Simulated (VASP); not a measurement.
# Ta2O5 (C2) in VASP: single point with r2SCAN

Aim: the single point of Ta2O5 with r2SCAN.

All numbers are computed with VASP 6.6.1; they aren't measurements. Logs are shortened: lines on timing, memory, paths and dates and some standing lists are left out, and cuts for length are marked.

## (1) The cell of the first run

The structure is monoclinic, space group C2 (No. 5). The conventional cell has a = 6.028 Å, b = 5.129 Å, c = 5.768 Å, α = 90.00°, β = 118.22°, γ = 90.00°. Ta (site symmetry 1) has 7 O at 1.89 to 2.35 Å within 2.5 Å. O (site symmetry 1) has 3 Ta at 1.92 to 2.35 Å and 5 O at 2.28 to 2.52 Å within 2.6 Å. Within 2.7 Å of O (site symmetry 1) lie 2 Ta at 1.89 to 1.99 Å and 6 O at 2.37 to 2.69 Å. O (site symmetry 2) has 4 Ta at 2.14 to 2.35 Å and 6 O at 2.31 to 2.59 Å within 2.8 Å.

## (2) Single point, r2SCAN

The input, POSCAR:

```
Ta2O5
1.0
   -3.0140615512      2.5646497230     -0.0080547553
   -3.0140615512     -2.5646497230     -0.0080547553
    0.5468958287      0.0000000000     10.1659488001
Ta O
4 10
Direct
    0.9185740976      0.9938533406      0.1468877825
    0.4185740976      0.4938533406      0.6468877825
    0.5061466594      0.5814259024      0.3531122175
    0.0061466594      0.0814259024      0.8531122175
    0.6908245415      0.1071128950      0.3239103776
    0.1908245415      0.6071128950      0.8239103776
    0.2433962019      0.3660017037      0.4798259559
    0.7433962019      0.8660017037      0.9798259559
    0.9731740982      0.5268259018      0.2500000000
    0.4731740982      0.0268259018      0.7500000000
    0.1339982963      0.2566037981      0.0201740441
    0.6339982963      0.7566037981      0.5201740441
    0.3928871050      0.8091754585      0.1760896224
    0.8928871050      0.3091754585      0.6760896224
```

The input, INCAR.step1:

```
PREC = Accurate ; ENCUT = 520
ISMEAR = 0 ; SIGMA = 0.05
LREAL = False ; LASPH = True
NELM = 80 ; NBANDS = 65
GGA = PE ; ALGO = Normal
EDIFF = 1E-4 ; LWAVE = True
LCHARG = False
```

The input, INCAR.step2:

```
PREC = Accurate ; ENCUT = 520
EDIFF = 1E-6 ; ISMEAR = 0
SIGMA = 0.05 ; LREAL = False
LASPH = True ; NELM = 80
ALGO = Normal ; ISIF = 2
LWAVE = False ; LCHARG = True
METAGGA = R2SCAN ; LMIXTAU = True
LELF = True ; LVHAR = True
NBANDS = 65 ; ISTART = 1
```

The input, KPOINTS:

```
regular mesh
0
Gamma
  6 6 3
```

Potentials or basis: VASP PAW PBE potentials, release 64 (Ta_pv, O).

Command:

```console
$ cat potpaw_PBE.64/Ta_pv/POTCAR potpaw_PBE.64/O/POTCAR > POTCAR
$ cp INCAR.step1 INCAR
$ mpirun -np 1 vasp_std > vasp.out
$ cp INCAR.step2 INCAR
$ mpirun -np 1 vasp_std > vasp.out
```

OUTCAR:

```text
PREC = Accurate
   ENCUT = 520
   EDIFF = 1E-6
   ISMEAR = 0
   LREAL = False
   LASPH = True
   NELM = 80
   ISIF = 2
   METAGGA = R2SCAN
   ISTART = 1

 ion  position               nearest neighbor table
   1  0.919  0.994  0.147-   8 1.89  13 1.92  11 1.99   5 2.05   9 2.14  13 2.35   9 2.35   4 3.07
                             3 3.34   3 3.34   3 3.34
   2  0.419  0.494  0.647-   7 1.89  14 1.92  12 1.99   6 2.05  10 2.14  14 2.35  10 2.35   3 3.07
                             4 3.34   4 3.34   4 3.34
   3  0.506  0.581  0.353-  12 1.89   5 1.92   7 1.99  13 2.05   9 2.14   5 2.35   9 2.35   2 3.07
                             1 3.34   1 3.34   1 3.34
   4  0.006  0.081  0.853-  11 1.89   6 1.92   8 1.99  14 2.05  10 2.14   6 2.35  10 2.35   1 3.07
                             2 3.34   2 3.34   2 3.34
   5  0.691  0.107  0.324-   3 1.92   1 2.05   3 2.35
   6  0.191  0.607  0.824-   4 1.92   2 2.05   4 2.35
   7  0.243  0.366  0.480-   2 1.89   3 1.99
   8  0.743  0.866  0.980-   1 1.89   4 1.99
   9  0.973  0.527  0.250-   1 2.14   3 2.14   3 2.35   1 2.35
  10  0.473  0.027  0.750-   2 2.14   4 2.14   4 2.35   2 2.35
  11  0.134  0.257  0.020-   4 1.89   1 1.99
  12  0.634  0.757  0.520-   3 1.89   2 1.99
  13  0.393  0.809  0.176-   1 1.92   3 2.05   1 2.35
  14  0.893  0.309  0.676-   2 1.92   4 2.05   2 2.35

  LATTYP: Found a base centered monoclinic cell.
 ALAT       =     6.0281446278
 B/A-ratio  =     0.8508919017
 C/A-ratio  =     1.6888527784
 COS(beta)  =    -0.0563874852

  Lattice vectors:

 A1 = (  -3.0140615512,   2.5646497230,  -0.0080547553)
 A2 = (  -3.0140615512,  -2.5646497230,  -0.0080547553)
 A3 = (   0.5468958287,   0.0000000000,  10.1659488001)

Analysis of symmetry for initial positions (statically):
=====================================================================
 Subroutine PRICEL returns following result:

  LATTYP: Found a base centered monoclinic cell.
 ALAT       =     6.0281446278
 B/A-ratio  =     0.8508919017
 C/A-ratio  =     0.9567867298
 COS(beta)  =    -0.4728168832

  Lattice vectors:

 A1 = (   3.0140615512,  -2.5646497230,   0.0080547553)
 A2 = (   3.0140615512,   2.5646497230,   0.0080547553)
 A3 = (  -2.7406136368,   0.0000000000,   5.0749196447)

   2 primitive cells build up your supercell.

 Routine SETGRP: Setting up the symmetry group for a
 base centered monoclinic supercell.

 Subroutine GETGRP returns: Found  2 space group operations
 (whereof  2 operations were pure point group operations)
 out of a pool of  4 trial point group operations.

The static configuration has the point symmetry C_2 .

Analysis of symmetry for dynamics (positions and initial velocities):
=====================================================================
 Subroutine PRICEL returns following result:

  LATTYP: Found a base centered monoclinic cell.
 ALAT       =     6.0281446278
 B/A-ratio  =     0.8508919017
 C/A-ratio  =     0.9567867298
 COS(beta)  =    -0.4728168832

  Lattice vectors:

 A1 = (   3.0140615512,  -2.5646497230,   0.0080547553)
 A2 = (   3.0140615512,   2.5646497230,   0.0080547553)
 A3 = (  -2.7406136368,   0.0000000000,   5.0749196447)

   2 primitive cells build up your supercell.

 Routine SETGRP: Setting up the symmetry group for a
 base centered monoclinic supercell.

 Subroutine GETGRP returns: Found  2 space group operations
 (whereof  2 operations were pure point group operations)
 out of a pool of  4 trial point group operations.

The dynamic configuration has the point symmetry C_2 .

 Subroutine INISYM returns: Found  2 space group operations
 (whereof  2 operations are pure point group operations),
 and found     2 'primitive' translations

----------------------------------------------------------------------------------------

                                     Primitive cell

  volume of cell :      78.5716

  direct lattice vectors                    reciprocal lattice vectors
     3.014061551 -2.564649723  0.008054755     0.165650052 -0.194958397  0.089456154
     3.014061551  2.564649723  0.008054755     0.165650052  0.194958397  0.089456154
    -2.740613637  0.000000000  5.074919645    -0.000525829  0.000000000  0.196763491

  length of vectors
     3.957532074  3.957532074  5.767648785     0.271018671  0.271018671  0.196764193

  position of ions in fractional coordinates (direct lattice)
     0.228313685  0.153034442  0.293775565
     0.846965558  0.771686315  0.706224435
     0.633085836  0.216797483  0.647820755
     0.236429754  0.113824252  0.959651912
     0.276825902  0.723174098  0.500000000
     0.886175748  0.763570246  0.040348088
     0.783202517  0.366914164  0.352179245

  ion indices of the primitive-cell ions
   primitive index   ion index
                 1           1
                 2           4
                 3           5
                 4           8
                 5           9
                 6          11
                 7          13

----------------------------------------------------------------------------------------

 KPOINTS: regular mesh

Automatic generation of k-mesh.
 Grid dimensions read from file:
 generate k-points for:    6    6    3

 Generating k-lattice:

  Cartesian coordinates                     Fractional coordinates (reciprocal lattice)
    -0.027652161  0.032493066  0.001487599     0.166666667  0.000000000  0.000000000
    -0.027652161 -0.032493066  0.001487599     0.000000000  0.166666667  0.000000000
    -0.000087638  0.000000000  0.032793915     0.000000000  0.000000000  0.333333333

  Length of vectors
     0.042692556  0.042692556  0.032794032

  Shift w.r.t. Gamma in fractional coordinates (k-lattice)
     0.000000000  0.000000000  0.000000000

 Subroutine IBZKPT returns following result:
 ===========================================

 Found     34 irreducible k-points:

 Following reciprocal coordinates:
            Coordinates               Weight
  0.000000  0.000000  0.000000      1.000000
  0.166667  0.000000 -0.000000      4.000000
  0.333333  0.000000  0.000000      4.000000
  0.500000  0.000000  0.000000      2.000000
  0.166667  0.166667  0.000000      2.000000
  0.333333  0.166667 -0.000000      4.000000
[... 16 lines left out ...]
 -0.333333  0.166667  0.333333      4.000000
 -0.166667  0.166667  0.333333      4.000000
 [... further k-points ...]
   k-points           NKPTS =     34   k-points in BZ     NKDIM =     34   number of bands    NBANDS=     65
   number of dos      NEDOS =    301   number of ions     NIONS =     14
   total plane-waves  NPLWV =  72000
   dimension x,y,z NGX =    30 NGY =   30 NGZ =   80
   dimension x,y,z NGXF=    60 NGYF=   60 NGZF=  160
   ions per type =               4  10
   NGX,Y,Z   is equivalent  to a cutoff of  12.60, 12.60, 13.06 a.u.
   NGXF,Y,Z  is equivalent  to a cutoff of  25.20, 25.20, 26.13 a.u.
 SYSTEM =  unknown system
   PREC   = accura    normal or accurate (medium, high low for compatibility)
   ISTART =      1    job   : 0-new  1-cont  2-samecut
   ICHARG =      0    charge: 1-file 2-atom 10-const
   ISPIN  =      1    spin polarized calculation?
   LNONCOLLINEAR =      F non collinear calculations
   LSORBIT =      F    spin-orbit coupling
   LASPH  =      T    aspherical Exc in radial PAW
   ENCUT  =  520.0 eV  38.22 Ry    6.18 a.u.   7.36  7.36 18.93*2*pi/ulx,y,z
   NELM   =     80;   NELMIN=  2; NELMDL=  0     # of ELM steps
   EDIFF  = 0.1E-05   stopping-criterion for ELM
   LREAL  =      F    real-space projection
   EDIFFG = 0.1E-04   stopping-criterion for IOM
   NSW    =      0    number of steps for IOM
   IBRION =     -1    ionic relax: 0-MD 1-quasi-New 2-CG
   NFREE  =      0    steps in history (QN), initial steepest desc. (CG)
   ISIF   =      2    stress and relaxation
   ISYM   =      2    0-nonsym 1-usesym 2-fastsym
   POTIM  = 0.5000    time-step for ionic-motion
   TEBEG  =    0.0;   TEEND  =   0.0 temperature during run
   PSTRESS=    0.0 pullay stress
   NELECT =     104.0000    total number of electrons
   NUPDOWN=      -1.0000    fix difference up-down
   EMIN   =  10.00;   EMAX   =-10.00  energy-range for DOS
   EFERMI =   0.00;   METHOD = LEGACY
   ISMEAR =     0;   SIGMA  =   0.05  broadening in eV -4-tet -1-fermi 0-gaus
   EFERMI_NEDOS =   21; number of points for ismear=-14 and -15
   IALGO  =     38    algorithm
   IMIX   =      4    mixing-type and parameters
     AMIX     =   0.40;   BMIX     =  1.00
     AMIX_MAG =   1.60;   BMIX_MAG =  1.00
  volume/ion in A,a.u.               =      11.22        75.75
  Fermi-wavevector in a.u.,A,eV,Ry     =   1.426661  2.695998 27.692768  2.035361
  Thomas-Fermi vector in A             =   2.546914
   LORBIT       =      0    0 simple, 1 ext, 2 COOP (PROOUT), +10 PAW based schemes
   METAGGA = R2SCAN    functional components
   LHFCALC =     F    Hartree Fock is set to
   AEXX    =    0.0000 exact exchange contribution
   IVDW    =     0    specifies the selected vdW correction
   LEPSILON=     F    determine dielectric tensor
   LRPA    =     F    only Hartree local field effects (RPA)
 non-spin polarized calculation
 Gauss-broadening in eV      SIGMA  =   0.05
  energy-cutoff  :      520.00
  volume of cell :      157.14
 maximum number of plane-waves:      4269
 NGX is ok and might be reduce to    30
   NGX = 15   NGY = 15   NGZ = 37

 number of electron     103.9999993 magnetization

 Free energy of the ion-electron system (eV)
  ---------------------------------------------------
  ext. energy  EPLUGINS =         0.00000000
  ---------------------------------------------------
  free energy    TOTEN  =      -291.42203751 eV

  energy without entropy =     -291.42203751  energy(sigma->0) =     -291.42203751

 E-fermi :   3.0529     XC(G=0): -12.1098

 val. band max:        2.8384654493   @ k =   0.0000   0.0000   0.0000
 cond. band min:       5.7330975590   @ k =   0.5000  -0.0000   0.3333
 fundamental gap:      2.8946321097
 Fermi energy:         3.0529296082

 k-point     1 :       0.0000    0.0000    0.0000
  band No.  band energies     occupation
      1     -33.2990      2.00000
      2     -33.1718      2.00000
      3     -33.1379      2.00000
      4     -33.1206      2.00000
      5     -33.0420      2.00000
      6     -32.9872      2.00000
[... 56 lines left out ...]
     63       8.9774      0.00000
     64       9.2156      0.00000

 k-point     2 :       0.1667    0.0000   -0.0000
  band No.  band energies     occupation
      1     -33.2951      2.00000
      2     -33.1979      2.00000
      3     -33.1405      2.00000
      4     -33.1016      2.00000
      5     -33.0604      2.00000
      6     -32.9981      2.00000
[... 56 lines left out ...]
     63       8.9644      0.00000
     64       9.1243      0.00000

 k-point     3 :       0.3333    0.0000    0.0000
  band No.  band energies     occupation
      1     -33.2848      2.00000
      2     -33.2375      2.00000
      3     -33.1443      2.00000
      4     -33.1066      2.00000
      5     -33.0673      2.00000
      6     -33.0221      2.00000
[... 1396 lines left out ...]
     63       8.9455      0.00000
     64       9.0333      0.00000

 k-point    24 :      -0.1667    0.1667    0.3333
  band No.  band energies     occupation
      1     -33.2748      2.00000
      2     -33.2361      2.00000
      3     -33.1333      2.00000
      4     -33.1269      2.00000
      5     -33.0374      2.00000
      6     -33.0256      2.00000
[... 56 lines left out ...]
     63       8.9588      0.00000
     64       8.9765      0.00000

 [... further k-points ...]

 [bands above 64 left out]

------------------------ aborting loop because EDIFF is reached ----------------------------------------

  FORCE on cell =-STRESS in cart. coord.  units (eV):
  Direction    XX          YY          ZZ          XY          YZ          ZX
  --------------------------------------------------------------------------------------
  -------------------------------------------------------------------------------------
  Total        1.6641804      1.3724456      2.6933136      0.0000000      0.0000000      0.1077125
  in kB       16.9674017     13.9929760     27.4600834      0.0000000      0.0000000      1.0981990
  external PRESSURE =      19.4734870 kB  Pullay stress =       0.0000000 kB

 VOLUME and BASIS-vectors are now :
 -----------------------------------------------------------------------------
  energy-cutoff  :      520.00
  volume of cell :      157.14
      direct lattice vectors                 reciprocal lattice vectors
    -3.014061551  2.564649723 -0.008054755    -0.165912967  0.194958397  0.008925592
    -3.014061551 -2.564649723 -0.008054755    -0.165912967 -0.194958397  0.008925592
     0.546895829  0.000000000 10.165948800    -0.000262915  0.000000000  0.098381745

 POSITION                                       TOTAL-FORCE (eV/Angst)
 -----------------------------------------------------------------------------------
     -5.68384     -0.19306      1.47785         0.008872     -0.091724      0.121828
     -2.39633     -0.19306      6.56888         0.008872     -0.091724      0.121828
     -3.08490     -0.19306      3.58096        -0.008872     -0.091724     -0.121828
      0.20261     -0.19306      8.67199        -0.008872     -0.091724     -0.121828
     -2.22789      1.49702      3.28643         0.060190      0.089112      0.038856
     -1.95444     -1.06763      8.36940         0.060190      0.089112      0.038856
     -1.57435     -0.31444      4.87298         0.187085     -0.016254     -0.114034
     -4.31496     -0.31444      9.94790         0.187085     -0.016254     -0.114034
     -4.38437      1.14473      2.52941        -0.000000      0.037733     -0.000000
     -1.09686      1.14473      7.62043        -0.000000      0.037733     -0.000000
     -1.16627     -0.31444      0.20194        -0.187085     -0.016254      0.114034
     -3.90688     -0.31444      5.27686        -0.187085     -0.016254      0.114034
     -3.52679     -1.06763      1.78044        -0.060190      0.089112     -0.038856
     -3.25334      1.49702      6.86341        -0.060190      0.089112     -0.038856
 -----------------------------------------------------------------------------------
    total drift:                               -0.000000     -0.000976     -0.000000

  FREE ENERGIE OF THE ION-ELECTRON SYSTEM (eV)
  ---------------------------------------------------
  free  energy   TOTEN  =      -291.4220375131 eV

  energy  without entropy=     -291.4220375131  energy(sigma->0) =     -291.42203751
```

It took 40 min on 1 thread of AMD EPYC 7R13, shared host; peak memory 0.44 GiB.

Results:

```yaml
Free_energy: -291.4220 eV
Pressure: 1.9 GPa
Largest_force: 0.220 eV/Å
Band_gap_on_the_k_mesh: 2.89 eV
```

Forces on the atoms (eV/Å):
```
Ta   0.009 -0.092  0.122
Ta   0.009 -0.092  0.122
Ta  -0.009 -0.092 -0.122
Ta  -0.009 -0.092 -0.122
O    0.060  0.089  0.039
O    0.060  0.089  0.039
O    0.187 -0.016 -0.114
O    0.187 -0.016 -0.114
O    0.000  0.038  0.000
O    0.000  0.038  0.000
O   -0.187 -0.016  0.114
O   -0.187 -0.016  0.114
O   -0.060  0.089 -0.039
O   -0.060  0.089 -0.039
```

Stress tensor (GPa, compression positive):
```
1.70 0.00 0.11
0.00 1.40 0.00
0.11 0.00 2.75
```

Levels at points of the mesh, in eV from the valence-band top:
| k point | band 49 | band 50 | band 51 | band 52 | band 53 | band 54 | band 55 | band 56 |
| --- | --- | --- | --- | --- | --- | --- | --- | --- |
| (0.00, 0.00, 0.00) | -1.05 | -0.91 | -0.75 | 0.00 | 3.95 | 4.26 | 4.45 | 4.51 |
| (0.50, 0.00, 0.00) | -0.92 | -0.92 | -0.56 | -0.56 | 3.22 | 3.22 | 4.32 | 4.32 |
| (0.50, 0.50, 0.00) | -0.57 | -0.33 | -0.24 | -0.13 | 3.32 | 3.32 | 3.43 | 3.75 |

Caveat: the PAW data sets were made with another functional, which shifts forces and pressure a little; spin-orbit coupling is left out, which moves the levels of the heavy elements. A k mesh can miss the band edges.
